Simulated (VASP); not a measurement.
# MnNi3 (Pm-3m) in VASP: notebook, part 2 of 2

VASP 6.6.1. Earlier steps stand in the parts before.

## (3) Single point, r2SCAN, collinear spin, ferromagnetic start (equal strain along all axes, cell held: -2.0 %)

Contents of POSCAR:

```
MnNi3
1.0
    3.4781276395      0.0000000000      0.0000000000
    0.0000000000      3.4781276395      0.0000000000
    0.0000000000      0.0000000000      3.4781276395
Mn Ni
1 3
Direct
    0.0000000000      0.0000000000      0.0000000000
    0.0000000000      0.5000000000      0.5000000000
    0.5000000000      0.0000000000      0.5000000000
    0.5000000000      0.5000000000      0.0000000000
```

Contents of INCAR.step1:

```
ALGO = Normal ; EDIFF = 1E-4
ENCUT = 520 ; GGA = PE
ISMEAR = 0 ; ISPIN = 2
LASPH = T ; LCHARG = F
LMAXMIX = 4 ; LREAL = F
LWAVE = T ; MAGMOM = 3.9 0.82 0.82 0.82
NBANDS = 34 ; NELM = 150
PREC = Accurate ; SIGMA = 0.1
```

Contents of INCAR.step2:

```
ALGO = Normal ; EDIFF = 1E-7
ENCUT = 520 ; ISIF = 2
ISMEAR = 0 ; ISPIN = 2
ISTART = 1 ; LASPH = T
LCHARG = F ; LMAXMIX = 4
LMIXTAU = T ; LORBIT = 11
LREAL = F ; LWAVE = F
MAGMOM = 3.9 0.82 0.82 0.82 ; METAGGA = R2SCAN
NBANDS = 34 ; NELM = 150
PREC = Accurate ; SIGMA = 0.1
```

Contents of KPOINTS:

```
k-points
0
Gamma
  14 14 14
```

Potentials or basis: VASP PAW PBE potentials, release 64 (Mn_pv, Ni).

Started as:

```bash
> cat potpaw_PBE.64/Mn_pv/POTCAR potpaw_PBE.64/Ni/POTCAR > POTCAR
> cp INCAR.step1 INCAR
> mpirun -np 1 vasp_std > vasp.out
> cp INCAR.step2 INCAR
> mpirun -np 1 vasp_std > vasp.out
```

OUTCAR:

```text
EDIFF = 1E-7
   ENCUT = 520
   ISIF = 2
   ISMEAR = 0
   ISPIN = 2
   ISTART = 1
   LASPH = T
   LORBIT = 11
   LREAL = F
   METAGGA = R2SCAN
   NELM = 150
   PREC = Accurate

 ion  position               nearest neighbor table
   1  0.000  0.000  0.000-   2 2.46   3 2.46   4 2.46   2 2.46   3 2.46   2 2.46   4 2.46   2 2.46
                             3 2.46   4 2.46   3 2.46   4 2.46
   2  0.000  0.500  0.500-   1 2.46   3 2.46   4 2.46   1 2.46   4 2.46   1 2.46   3 2.46   1 2.46
                             3 2.46   4 2.46   4 2.46   3 2.46
   3  0.500  0.000  0.500-   1 2.46   2 2.46   4 2.46   1 2.46   4 2.46   2 2.46   4 2.46   4 2.46
                             1 2.46   2 2.46   1 2.46   2 2.46
   4  0.500  0.500  0.000-   1 2.46   2 2.46   3 2.46   2 2.46   3 2.46   1 2.46   3 2.46   3 2.46
                             1 2.46   2 2.46   2 2.46   1 2.46

  LATTYP: Found a simple cubic cell.
 ALAT       =     3.4781276395

  Lattice vectors:

 A1 = (   3.4781276395,   0.0000000000,   0.0000000000)
 A2 = (   0.0000000000,   3.4781276395,   0.0000000000)
 A3 = (   0.0000000000,   0.0000000000,   3.4781276395)

Analysis of symmetry for initial positions (statically):
=====================================================================
 Subroutine PRICEL returns:
 Original cell was already a primitive cell.

 Routine SETGRP: Setting up the symmetry group for a
 simple cubic supercell.

 Subroutine GETGRP returns: Found 48 space group operations
 (whereof 48 operations were pure point group operations)
 out of a pool of 48 trial point group operations.

The static configuration has the point symmetry O_h .

Analysis of symmetry for dynamics (positions and initial velocities):
=====================================================================
 Subroutine PRICEL returns:
 Original cell was already a primitive cell.

 Routine SETGRP: Setting up the symmetry group for a
 simple cubic supercell.
[... 169 lines left out ...]

  energy without entropy =      -51.36039026  energy(sigma->0) =      -51.36443978

 E-fermi :  10.0108     XC(G=0): -14.8273

 val. band max:       10.0102000059   @ k =   0.1429   0.0714   0.0714
 cond. band min:      10.0183741541   @ k =   0.2143   0.1429   0.0714
 fundamental gap:      0.0081741482
 Fermi energy:        10.0108437802

 spin component 1

 k-point     1 :       0.0000    0.0000    0.0000
  band No.  band energies     occupation
      1     -41.5826      1.00000
      2     -41.5826      1.00000
      3     -41.5826      1.00000
      4       0.5519      1.00000
      5       4.3639      1.00000
      6       4.3639      1.00000
[... 853 lines left out ...]
     32      25.0705      0.00000
     33      25.4545      0.00000

 [... further k-points ...]

 spin component 2

 k-point     1 :       0.0000    0.0000    0.0000
  band No.  band energies     occupation
      1     -36.6145      1.00000
      2     -36.6145      1.00000
      3     -36.6145      1.00000
      4       0.3123      1.00000
      5       5.3226      1.00000
      6       5.5613      1.00000
[... 853 lines left out ...]
     32      25.5702      0.00000
     33      26.0164      0.00000

 [... further k-points ...]

 [bands above 33 left out]

------------------------ aborting loop because EDIFF is reached ----------------------------------------

  FORCE on cell =-STRESS in cart. coord.  units (eV):
  Direction    XX          YY          ZZ          XY          YZ          ZX
  --------------------------------------------------------------------------------------
  -------------------------------------------------------------------------------------
  Total        3.5250640      3.5250640      3.5250640     -0.0000000      0.0000000      0.0000000
  in kB      134.2273597    134.2273597    134.2273597     -0.0000000      0.0000000      0.0000000
  external PRESSURE =     134.2273597 kB  Pullay stress =       0.0000000 kB

 VOLUME and BASIS-vectors are now :
 -----------------------------------------------------------------------------
  energy-cutoff  :      520.00
  volume of cell :       42.08
      direct lattice vectors                 reciprocal lattice vectors
     3.478127639  0.000000000  0.000000000     0.287511013  0.000000000  0.000000000
     0.000000000  3.478127639  0.000000000     0.000000000  0.287511013  0.000000000
     0.000000000  0.000000000  3.478127639     0.000000000  0.000000000  0.287511013

 POSITION                                       TOTAL-FORCE (eV/Angst)
 -----------------------------------------------------------------------------------
      0.00000      0.00000      0.00000         0.000000      0.000000      0.000000
      0.00000      1.73906      1.73906         0.000000      0.000000      0.000000
      1.73906      0.00000      1.73906         0.000000      0.000000      0.000000
      1.73906      1.73906      0.00000         0.000000      0.000000      0.000000
 -----------------------------------------------------------------------------------
    total drift:                                0.000000      0.000000      0.000000

  FREE ENERGIE OF THE ION-ELECTRON SYSTEM (eV)
  ---------------------------------------------------
  free  energy   TOTEN  =       -51.3684892941 eV

  energy  without entropy=      -51.3603902626  energy(sigma->0) =      -51.36443978

 total charge

# of ion       s       p       d       tot
------------------------------------------
    1        0.411   6.336   5.048  11.795
    2        0.556   0.597   8.360   9.514
    3        0.556   0.597   8.360   9.514
    4        0.556   0.597   8.360   9.514
--------------------------------------------------
tot          2.079   8.128  30.129  40.336

 magnetization (x)

# of ion       s       p       d       tot
------------------------------------------
    1        0.011   0.010   3.496   3.517
    2       -0.030  -0.069   0.732   0.633
    3       -0.030  -0.069   0.732   0.633
    4       -0.030  -0.069   0.732   0.633
--------------------------------------------------
tot         -0.079  -0.197   5.692   5.416
```

OUTCAR.step1:

```text
EDIFF = 1E-4
   ENCUT = 520
   GGA = PE
   ISMEAR = 0
[... 1984 lines left out ...]
      0.00000      0.00000      0.00000         0.000000      0.000000      0.000000
      0.00000      1.73906      1.73906         0.000000      0.000000      0.000000
      1.73906      0.00000      1.73906         0.000000      0.000000      0.000000
      1.73906      1.73906      0.00000         0.000000      0.000000      0.000000
 -----------------------------------------------------------------------------------
    total drift:                                0.000000      0.000000      0.000000

  FREE ENERGIE OF THE ION-ELECTRON SYSTEM (eV)
  ---------------------------------------------------
  free  energy   TOTEN  =       -25.7050766185 eV

  energy  without entropy=      -25.6831742997  energy(sigma->0) =      -25.69412546
```

OSZICAR.step1:

```text
N       E                     dE             d eps       ncg     rms          rms(c)
DAV:   1     0.338285647857E+03    0.33829E+03   -0.20041E+04 17264   0.181E+03
DAV:   2    -0.605994479563E+01   -0.34435E+03   -0.32442E+03 16336   0.383E+02
DAV:   3    -0.292075050608E+02   -0.23148E+02   -0.21922E+02 16958   0.121E+02
DAV:   4    -0.296020691206E+02   -0.39456E+00   -0.39407E+00 18852   0.163E+01
DAV:   5    -0.296158724216E+02   -0.13803E-01   -0.13802E-01 22302   0.262E+00    0.231E+01
DAV:   6    -0.268416762396E+02    0.27742E+01   -0.21683E+01 17610   0.698E+01    0.151E+01
DAV:   7    -0.307164507784E+02   -0.38748E+01   -0.41605E+01 18912   0.620E+01    0.345E+01
DAV:   8    -0.256085889447E+02    0.51079E+01   -0.99656E+00 20322   0.458E+01    0.427E+00
DAV:   9    -0.256848217504E+02   -0.76233E-01   -0.31147E-01 17702   0.527E+00    0.296E+00
DAV:  10    -0.257119995092E+02   -0.27178E-01   -0.42159E-02 19502   0.182E+00    0.221E+00
DAV:  11    -0.257037586923E+02    0.82408E-02   -0.25723E-02 20016   0.220E+00    0.131E+00
DAV:  12    -0.257043712994E+02   -0.61261E-03   -0.52747E-03 19418   0.111E+00    0.459E-01
DAV:  13    -0.257050463639E+02   -0.67506E-03   -0.12568E-03 19372   0.444E-01    0.108E-01
DAV:  14    -0.257050766185E+02   -0.30255E-04   -0.19741E-04 11944   0.118E-01
   1 F= -.25705077E+02 E0= -.25694125E+02  d E =-.219023E-01  mag=     4.5506
```

Run time: 34 min. Hardware: 1 thread of Intel Xeon Platinum 8259CL at 2.50GHz (Skylake/Cascade Lake), shared host; peak memory 0.37 GiB.

Results:

```
Free energy                                           : -51.3685 eV
Pressure                                              : 13.4 GPa
Net moment                                            : 5.38 μB per cell
Site moments                                          : Mn +3.52; Ni +0.63 μB
Valence electrons inside the program's atomic spheres : Mn 11.79; Ni 9.51
```

Caveat: the cell differs from its parent crystal (equal strain along all axes, cell held: -2.0 %); the PAW data sets were made with another functional, which shifts forces and pressure a little.
